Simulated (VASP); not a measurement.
# NiAsRh (P4/nmm) in VASP: notebook

NiAsRh is run at these levels: r2SCAN; tasks: single point.

Program: VASP 6.6.1. These are calculated values, not measurements. Logs are shortened: lines on timing, memory, paths and dates and some standing lists are left out, and cuts for length are marked.

## (1) The cell of the first run

Symmetry: P4/nmm, No. 129, tetragonal system. The conventional cell has a = 3.585 Å, b = 3.585 Å, c = 6.106 Å, α = 90.00°, β = 90.00°, γ = 90.00°. Within 3.1 Å of Ni (site symmetry -4m2) lie 4 As at 2.36 Å and 4 Ni at 2.54 Å and 4 Rh at 2.84 Å. Within 3.1 Å of As (site symmetry 4mm) lie 4 Ni at 2.36 Å and 5 Rh at 2.37 to 2.62 Å. Rh (site symmetry 4mm) has 5 As at 2.37 to 2.62 Å and 4 Ni at 2.84 Å and 4 Rh at 3.05 Å within 3.1 Å.

## (2) Single point, r2SCAN

The input, POSCAR:

```
NiAsRh
1.0
    3.5853444514      0.0000000000      0.0000000000
    0.0000000000      3.5853444514      0.0000000000
    0.0000000000      0.0000000000      6.1059896174
Ni As Rh
2 2 2
Direct
    0.0000000000      0.0000000000      0.0000000000
    0.5000000000      0.5000000000      0.0000000000
    0.0000000000      0.5000000000      0.2507524091
    0.5000000000      0.0000000000      0.7492475909
    0.0000000000      0.5000000000      0.6382784854
    0.5000000000      0.0000000000      0.3617215146
```

The input, INCAR.step1:

```
PREC     = Accurate       # precision mode
ENCUT    = 520            # plane-wave cutoff, eV
ISMEAR   = 0              # smearing method
SIGMA    = 0.1            # smearing width, eV
LREAL    = F              # projectors in reciprocal space
LASPH    = T              # aspherical terms in the spheres
NELM     = 100            # most SCF steps
NBANDS   = 39             # bands
GGA      = PE             # functional
ALGO     = Normal         # electronic algorithm
EDIFF    = 1E-4           # SCF threshold, eV
LWAVE    = T              # write WAVECAR
LCHARG   = F              # write CHGCAR
```

The input, INCAR.step2:

```
PREC     = Accurate       # precision mode
ENCUT    = 520            # plane-wave cutoff, eV
EDIFF    = 1E-6           # SCF threshold, eV
ISMEAR   = 0              # smearing method
SIGMA    = 0.1            # smearing width, eV
LREAL    = F              # projectors in reciprocal space
LASPH    = T              # aspherical terms in the spheres
NELM     = 100            # most SCF steps
ALGO     = Normal         # electronic algorithm
ISIF     = 2              # what is computed and relaxed
LWAVE    = F              # write WAVECAR
LCHARG   = F              # write CHGCAR
METAGGA  = R2SCAN         # meta-GGA
LMIXTAU  = T            
NBANDS   = 39             # bands
ISTART   = 1
```

The input, KPOINTS:

```
Automatic mesh
0
Gamma
  10 10 6
```

Potentials or basis: VASP PAW PBE potentials, release 64 (Ni, As, Rh_pv).

Started as:

```console
$ cat potpaw_PBE.64/Ni/POTCAR potpaw_PBE.64/As/POTCAR potpaw_PBE.64/Rh_pv/POTCAR > POTCAR
$ cp INCAR.step1 INCAR
$ mpirun -np 1 vasp_std > vasp.out
$ cp INCAR.step2 INCAR
$ mpirun -np 1 vasp_std > vasp.out
```

OUTCAR:

```text
PREC = Accurate
   ENCUT = 520
   EDIFF = 1E-6
   ISMEAR = 0
   LREAL = F
   LASPH = T
   NELM = 100
   ISIF = 2
   METAGGA = R2SCAN
   ISTART = 1

 ion  position               nearest neighbor table
   1  0.000  0.000  0.000-   3 2.36   4 2.36   3 2.36   4 2.36   2 2.54   2 2.54   2 2.54   2 2.54
                             5 2.84   6 2.84   6 2.84   5 2.84
   2  0.500  0.500  0.000-   3 2.36   4 2.36   4 2.36   3 2.36   1 2.54   1 2.54   1 2.54   1 2.54
                             5 2.84   6 2.84   5 2.84   6 2.84
   3  0.000  0.500  0.251-   1 2.36   2 2.36   1 2.36   2 2.36   5 2.37   6 2.62   6 2.62   6 2.62
                             6 2.62
   4  0.500  0.000  0.749-   1 2.36   2 2.36   2 2.36   1 2.36   6 2.37   5 2.62   5 2.62   5 2.62
                             5 2.62
   5  0.000  0.500  0.638-   3 2.37   4 2.62   4 2.62   4 2.62   4 2.62   1 2.84   2 2.84   2 2.84
                             1 2.84   6 3.05   6 3.05   6 3.05   6 3.05
   6  0.500  0.000  0.362-   4 2.37   3 2.62   3 2.62   3 2.62   3 2.62   1 2.84   1 2.84   2 2.84
                             2 2.84   5 3.05   5 3.05   5 3.05   5 3.05

  LATTYP: Found a simple tetragonal cell.
 ALAT       =     3.5853444514
 C/A-ratio  =     1.7030412838

  Lattice vectors:

 A1 = (   3.5853444514,   0.0000000000,   0.0000000000)
 A2 = (   0.0000000000,   3.5853444514,   0.0000000000)
 A3 = (   0.0000000000,   0.0000000000,   6.1059896174)

Analysis of symmetry for initial positions (statically):
=====================================================================
 Subroutine PRICEL returns:
 Original cell was already a primitive cell.

 Routine SETGRP: Setting up the symmetry group for a
 simple tetragonal supercell.

 Subroutine GETGRP returns: Found 16 space group operations
 (whereof  8 operations were pure point group operations)
 out of a pool of 16 trial point group operations.

The static configuration has the point symmetry D_2d.
 The point group associated with its full space group is D_4h.

Analysis of symmetry for dynamics (positions and initial velocities):
=====================================================================
 Subroutine PRICEL returns:
 Original cell was already a primitive cell.

 Routine SETGRP: Setting up the symmetry group for a
 simple tetragonal supercell.

 Subroutine GETGRP returns: Found 16 space group operations
 (whereof  8 operations were pure point group operations)
 out of a pool of 16 trial point group operations.

The dynamic configuration has the point symmetry D_2d.
 The point group associated with its full space group is D_4h.

 Subroutine INISYM returns: Found 16 space group operations
 (whereof  8 operations are pure point group operations),
 and found     1 'primitive' translations

[... 104 lines left out ...]
   EDIFFG = 0.1E-04   stopping-criterion for IOM
   NSW    =      0    number of steps for IOM
   IBRION =     -1    ionic relax: 0-MD 1-quasi-New 2-CG
   NFREE  =      0    steps in history (QN), initial steepest desc. (CG)
   ISIF   =      2    stress and relaxation
   ISYM   =      2    0-nonsym 1-usesym 2-fastsym
   POTIM  = 0.5000    time-step for ionic-motion
   TEBEG  =    0.0;   TEEND  =   0.0 temperature during run
   PSTRESS=    0.0 pullay stress
   NELECT =      60.0000    total number of electrons
   NUPDOWN=      -1.0000    fix difference up-down
   EMIN   =  10.00;   EMAX   =-10.00  energy-range for DOS
   EFERMI =   0.00;   METHOD = LEGACY
   ISMEAR =     0;   SIGMA  =   0.10  broadening in eV -4-tet -1-fermi 0-gaus
   EFERMI_NEDOS =   21; number of points for ismear=-14 and -15
   IALGO  =     38    algorithm
   IMIX   =      4    mixing-type and parameters
     AMIX     =   0.40;   BMIX     =  1.00
     AMIX_MAG =   1.60;   BMIX_MAG =  1.00
  volume/ion in A,a.u.               =      13.08        88.28
  Fermi-wavevector in a.u.,A,eV,Ry     =   1.496876  2.828686 30.485748  2.240639
  Thomas-Fermi vector in A             =   2.608837
   LORBIT       =      0    0 simple, 1 ext, 2 COOP (PROOUT), +10 PAW based schemes
   METAGGA = R2SCAN    functional components
   LHFCALC =     F    Hartree Fock is set to
   AEXX    =    0.0000 exact exchange contribution
   IVDW    =     0    specifies the selected vdW correction
   LEPSILON=     F    determine dielectric tensor
   LRPA    =     F    only Hartree local field effects (RPA)
 non-spin polarized calculation
 Gauss-broadening in eV      SIGMA  =   0.10
  energy-cutoff  :      520.00
  volume of cell :       78.49
 maximum number of plane-waves:      2150
 NGX is ok and might be reduce to    28
   NGX = 13   NGY = 13   NGZ = 23

 number of electron      60.0000040 magnetization

 Free energy of the ion-electron system (eV)
  ---------------------------------------------------
  ext. energy  EPLUGINS =         0.00000000
  ---------------------------------------------------
  free energy    TOTEN  =      -104.19793473 eV

  energy without entropy =     -104.19517443  energy(sigma->0) =     -104.19655458

 E-fermi :  10.3703     XC(G=0): -13.8526

 val. band max:       10.3286591532   @ k =   0.1000   0.0000   0.1667
 cond. band min:      10.3927695676   @ k =   0.2000   0.1000   0.5000
 fundamental gap:      0.0641104143
 Fermi energy:        10.3703352504

 k-point     1 :       0.0000    0.0000    0.0000
  band No.  band energies     occupation
      1     -37.5656      2.00000
      2     -37.5124      2.00000
      3     -37.3691      2.00000
      4     -37.3691      2.00000
      5     -37.3005      2.00000
      6     -37.3005      2.00000
[... 997 lines left out ...]
     38      18.2352      0.00000
     39      18.2875      0.00000

 [... further k-points ...]
[... 5 lines left out ...]
  --------------------------------------------------------------------------------------
  -------------------------------------------------------------------------------------
  Total        0.1878699      0.1878699      0.2237480      0.0000000      0.0000000      0.0000000
  in kB        3.8348639      3.8348639      4.5672190      0.0000000      0.0000000      0.0000000
  external PRESSURE =       4.0789823 kB  Pullay stress =       0.0000000 kB

 VOLUME and BASIS-vectors are now :
 -----------------------------------------------------------------------------
  energy-cutoff  :      520.00
  volume of cell :       78.49
      direct lattice vectors                 reciprocal lattice vectors
     3.585344451  0.000000000  0.000000000     0.278913230  0.000000000  0.000000000
     0.000000000  3.585344451  0.000000000     0.000000000  0.278913230  0.000000000
     0.000000000  0.000000000  6.105989617     0.000000000  0.000000000  0.163773616

 POSITION                                       TOTAL-FORCE (eV/Angst)
 -----------------------------------------------------------------------------------
      0.00000      0.00000      0.00000        -0.000000     -0.000000      0.000000
      1.79267      1.79267      0.00000         0.000000      0.000000      0.000000
      0.00000      1.79267      1.53109        -0.000000      0.000000     -0.004282
      1.79267      0.00000      4.57490        -0.000000      0.000000      0.004282
      0.00000      1.79267      3.89732        -0.000000      0.000000     -0.001882
      1.79267      0.00000      2.20867         0.000000      0.000000      0.001882
 -----------------------------------------------------------------------------------
    total drift:                                0.000000      0.000000      0.000000

  FREE ENERGIE OF THE ION-ELECTRON SYSTEM (eV)
  ---------------------------------------------------
  free  energy   TOTEN  =      -104.1979347311 eV

  energy  without entropy=     -104.1951744317  energy(sigma->0) =     -104.19655458
```

OUTCAR.step1:

```text
PREC = Accurate
   ENCUT = 520
   ISMEAR = 0
   LREAL = F
[... 1254 lines left out ...]
      0.00000      1.79267      1.53109         0.000000      0.000000      0.117760
      1.79267      0.00000      4.57490        -0.000000      0.000000     -0.117760
      0.00000      1.79267      3.89732         0.000000     -0.000000      0.042227
      1.79267      0.00000      2.20867        -0.000000      0.000000     -0.042227
 -----------------------------------------------------------------------------------
    total drift:                                0.000000      0.000000      0.000000

  FREE ENERGIE OF THE ION-ELECTRON SYSTEM (eV)
  ---------------------------------------------------
  free  energy   TOTEN  =       -37.1498216896 eV

  energy  without entropy=      -37.1468686387  energy(sigma->0) =      -37.14834516
```

Run time: 11 min. Hardware: 1 thread of Intel Xeon 6975P-C, shared host; peak memory 0.37 GiB.

Results:

```
Free energy            : -104.1979 eV
Pressure               : 0.4 GPa
Largest force          : 0.004 eV/Å
Band gap on the k mesh : zero (bands 30 and 31 overlap by 1.52 eV)
```

Forces in eV/Å, atoms in the order of the input:
```
Ni   0.000  0.000  0.000
Ni   0.000  0.000  0.000
As   0.000  0.000 -0.004
As   0.000  0.000  0.004
Rh   0.000  0.000 -0.002
Rh   0.000  0.000  0.002
```

Caveat: the PAW data sets were made with another functional, which shifts forces and pressure a little. Spin polarisation is off, so any magnetic state and its effect on volume and gap are missing.

## (3) Single point, r2SCAN

POSCAR is that of step 2.

The input, INCAR.step1:

```
SYSTEM = NiAsRh
PREC = Accurate ; ENCUT = 520
ISMEAR = 0 ; SIGMA = 0.1
LREAL = .FALSE. ; LASPH = .TRUE.
NELM = 100 ; NBANDS = 39
GGA = PE ; ALGO = Normal
EDIFF = 1E-4 ; LWAVE = .TRUE.
LCHARG = .FALSE.
```

The input, INCAR.step2:

```
SYSTEM = NiAsRh
PREC = Accurate ; ENCUT = 520
EDIFF = 1E-6 ; ISMEAR = 0
SIGMA = 0.1 ; LREAL = .FALSE.
LASPH = .TRUE. ; NELM = 100
ALGO = Normal ; ISIF = 2
LWAVE = .FALSE. ; LCHARG = .FALSE.
METAGGA = R2SCAN ; LMIXTAU = .TRUE.
NBANDS = 39 ; ISTART = 1
```

The input, KPOINTS:

```
regular mesh
0
G
  10 10 6
  0 0 0
```

Potentials or basis: VASP PAW PBE potentials, release 64 (Ni, As, Rh_pv).

Started as:

```console
$ cat potpaw_PBE.64/Ni/POTCAR potpaw_PBE.64/As/POTCAR potpaw_PBE.64/Rh_pv/POTCAR > POTCAR
$ cp INCAR.step1 INCAR
$ mpirun -np 1 vasp_std > vasp.out
$ cp INCAR.step2 INCAR
$ mpirun -np 1 vasp_std > vasp.out
```

OUTCAR:

```text
SYSTEM = NiAsRh
   PREC = Accurate
   ENCUT = 520
   EDIFF = 1E-6
   ISMEAR = 0
   LREAL = .FALSE.
   LASPH = .TRUE.
   NELM = 100
   ISIF = 2
   METAGGA = R2SCAN
   ISTART = 1

 ion  position               nearest neighbor table
   1  0.000  0.000  0.000-   3 2.36   4 2.36   3 2.36   4 2.36   2 2.54   2 2.54   2 2.54   2 2.54
                             5 2.84   6 2.84   6 2.84   5 2.84
   2  0.500  0.500  0.000-   3 2.36   4 2.36   4 2.36   3 2.36   1 2.54   1 2.54   1 2.54   1 2.54
                             5 2.84   6 2.84   5 2.84   6 2.84
   3  0.000  0.500  0.251-   1 2.36   2 2.36   1 2.36   2 2.36   5 2.37   6 2.62   6 2.62   6 2.62
                             6 2.62
   4  0.500  0.000  0.749-   1 2.36   2 2.36   2 2.36   1 2.36   6 2.37   5 2.62   5 2.62   5 2.62
                             5 2.62
   5  0.000  0.500  0.638-   3 2.37   4 2.62   4 2.62   4 2.62   4 2.62   1 2.84   2 2.84   2 2.84
                             1 2.84   6 3.05   6 3.05   6 3.05   6 3.05
   6  0.500  0.000  0.362-   4 2.37   3 2.62   3 2.62   3 2.62   3 2.62   1 2.84   1 2.84   2 2.84
                             2 2.84   5 3.05   5 3.05   5 3.05   5 3.05

  LATTYP: Found a simple tetragonal cell.
 ALAT       =     3.5853444514
 C/A-ratio  =     1.7030412838

  Lattice vectors:

 A1 = (   3.5853444514,   0.0000000000,   0.0000000000)
 A2 = (   0.0000000000,   3.5853444514,   0.0000000000)
 A3 = (   0.0000000000,   0.0000000000,   6.1059896174)

Analysis of symmetry for initial positions (statically):
=====================================================================
 Subroutine PRICEL returns:
 Original cell was already a primitive cell.

 Routine SETGRP: Setting up the symmetry group for a
 simple tetragonal supercell.

 Subroutine GETGRP returns: Found 16 space group operations
 (whereof  8 operations were pure point group operations)
 out of a pool of 16 trial point group operations.

The static configuration has the point symmetry D_2d.
 The point group associated with its full space group is D_4h.

Analysis of symmetry for dynamics (positions and initial velocities):
[... 141 lines left out ...]
  volume/ion in A,a.u.               =      13.08        88.28
  Fermi-wavevector in a.u.,A,eV,Ry     =   1.496876  2.828686 30.485748  2.240639
  Thomas-Fermi vector in A             =   2.608837
   LORBIT       =      0    0 simple, 1 ext, 2 COOP (PROOUT), +10 PAW based schemes
   METAGGA = R2SCAN    functional components
   LHFCALC =     F    Hartree Fock is set to
   AEXX    =    0.0000 exact exchange contribution
   IVDW    =     0    specifies the selected vdW correction
   LEPSILON=     F    determine dielectric tensor
   LRPA    =     F    only Hartree local field effects (RPA)
 non-spin polarized calculation
 Gauss-broadening in eV      SIGMA  =   0.10
  energy-cutoff  :      520.00
  volume of cell :       78.49
 maximum number of plane-waves:      2150
 NGX is ok and might be reduce to    28
   NGX = 13   NGY = 13   NGZ = 23

 number of electron      60.0000040 magnetization

 Free energy of the ion-electron system (eV)
  ---------------------------------------------------
  ext. energy  EPLUGINS =         0.00000000
  ---------------------------------------------------
  free energy    TOTEN  =      -104.19793473 eV

  energy without entropy =     -104.19517443  energy(sigma->0) =     -104.19655458

 E-fermi :  10.3703     XC(G=0): -13.8526

 val. band max:       10.3286591532   @ k =   0.1000   0.0000   0.1667
 cond. band min:      10.3927695676   @ k =   0.2000   0.1000   0.5000
 fundamental gap:      0.0641104143
 Fermi energy:        10.3703352504

 k-point     1 :       0.0000    0.0000    0.0000
  band No.  band energies     occupation
      1     -37.5656      2.00000
      2     -37.5124      2.00000
      3     -37.3691      2.00000
      4     -37.3691      2.00000
      5     -37.3005      2.00000
      6     -37.3005      2.00000
[... 997 lines left out ...]
     38      18.2352      0.00000
     39      18.2875      0.00000

 [... further k-points ...]
[... 5 lines left out ...]
  --------------------------------------------------------------------------------------
  -------------------------------------------------------------------------------------
  Total        0.1878699      0.1878699      0.2237480      0.0000000      0.0000000      0.0000000
  in kB        3.8348639      3.8348639      4.5672190      0.0000000      0.0000000      0.0000000
  external PRESSURE =       4.0789823 kB  Pullay stress =       0.0000000 kB

 VOLUME and BASIS-vectors are now :
 -----------------------------------------------------------------------------
  energy-cutoff  :      520.00
  volume of cell :       78.49
      direct lattice vectors                 reciprocal lattice vectors
     3.585344451  0.000000000  0.000000000     0.278913230  0.000000000  0.000000000
     0.000000000  3.585344451  0.000000000     0.000000000  0.278913230  0.000000000
     0.000000000  0.000000000  6.105989617     0.000000000  0.000000000  0.163773616

 POSITION                                       TOTAL-FORCE (eV/Angst)
 -----------------------------------------------------------------------------------
      0.00000      0.00000      0.00000        -0.000000     -0.000000      0.000000
      1.79267      1.79267      0.00000         0.000000      0.000000      0.000000
      0.00000      1.79267      1.53109        -0.000000      0.000000     -0.004282
      1.79267      0.00000      4.57490        -0.000000      0.000000      0.004282
      0.00000      1.79267      3.89732        -0.000000      0.000000     -0.001882
      1.79267      0.00000      2.20867         0.000000      0.000000      0.001882
 -----------------------------------------------------------------------------------
    total drift:                                0.000000      0.000000      0.000000

  FREE ENERGIE OF THE ION-ELECTRON SYSTEM (eV)
  ---------------------------------------------------
  free  energy   TOTEN  =      -104.1979347311 eV

  energy  without entropy=     -104.1951744317  energy(sigma->0) =     -104.19655458
```

OUTCAR.step1:

```text
SYSTEM = NiAsRh
   PREC = Accurate
   ENCUT = 520
   ISMEAR = 0
   LREAL = .FALSE.
   LASPH = .TRUE.
[... 1254 lines left out ...]
      1.79267      0.00000      4.57490        -0.000000      0.000000     -0.117760
      0.00000      1.79267      3.89732         0.000000     -0.000000      0.042227
      1.79267      0.00000      2.20867        -0.000000      0.000000     -0.042227
 -----------------------------------------------------------------------------------
    total drift:                                0.000000      0.000000      0.000000

  FREE ENERGIE OF THE ION-ELECTRON SYSTEM (eV)
  ---------------------------------------------------
  free  energy   TOTEN  =       -37.1498216896 eV

  energy  without entropy=      -37.1468686387  energy(sigma->0) =      -37.14834516
```

Run time: 10 min. Hardware: 1 thread of Intel Xeon 6975P-C, shared host; peak memory 0.37 GiB.

What came out:

```
Free energy            : -104.1979 eV
Pressure               : 0.4 GPa
Largest force          : 0.004 eV/Å
Band gap on the k mesh : zero (bands 30 and 31 overlap by 1.52 eV)
```

Forces on the atoms (eV/Å):
```
Ni   0.000  0.000  0.000
Ni   0.000  0.000  0.000
As   0.000  0.000 -0.004
As   0.000  0.000  0.004
Rh   0.000  0.000 -0.002
Rh   0.000  0.000  0.002
```

Levels at points of the mesh, in eV from the Fermi level:
```
           k point  band 28  band 29  band 30  band 31  band 32  band 33
(0.00, 0.00, 0.00)    -1.14    -1.02    -1.02    -0.49     2.61     2.61
(0.50, 0.00, 0.00)    -1.31    -0.90    -0.90     0.57     0.57     3.37
(0.50, 0.50, 0.00)    -1.17    -0.38    -0.38     0.93     0.93     1.26
(0.00, 0.00, 0.50)    -1.07    -0.49     1.03     1.03     1.47     1.47
(0.50, 0.00, 0.50)    -1.16    -0.92    -0.92     1.72     1.72     3.47
(0.50, 0.50, 0.50)    -1.15    -0.81    -0.81     1.02     1.02     1.10
```

Caveat: the PAW data sets were made with another functional, which shifts forces and pressure a little.
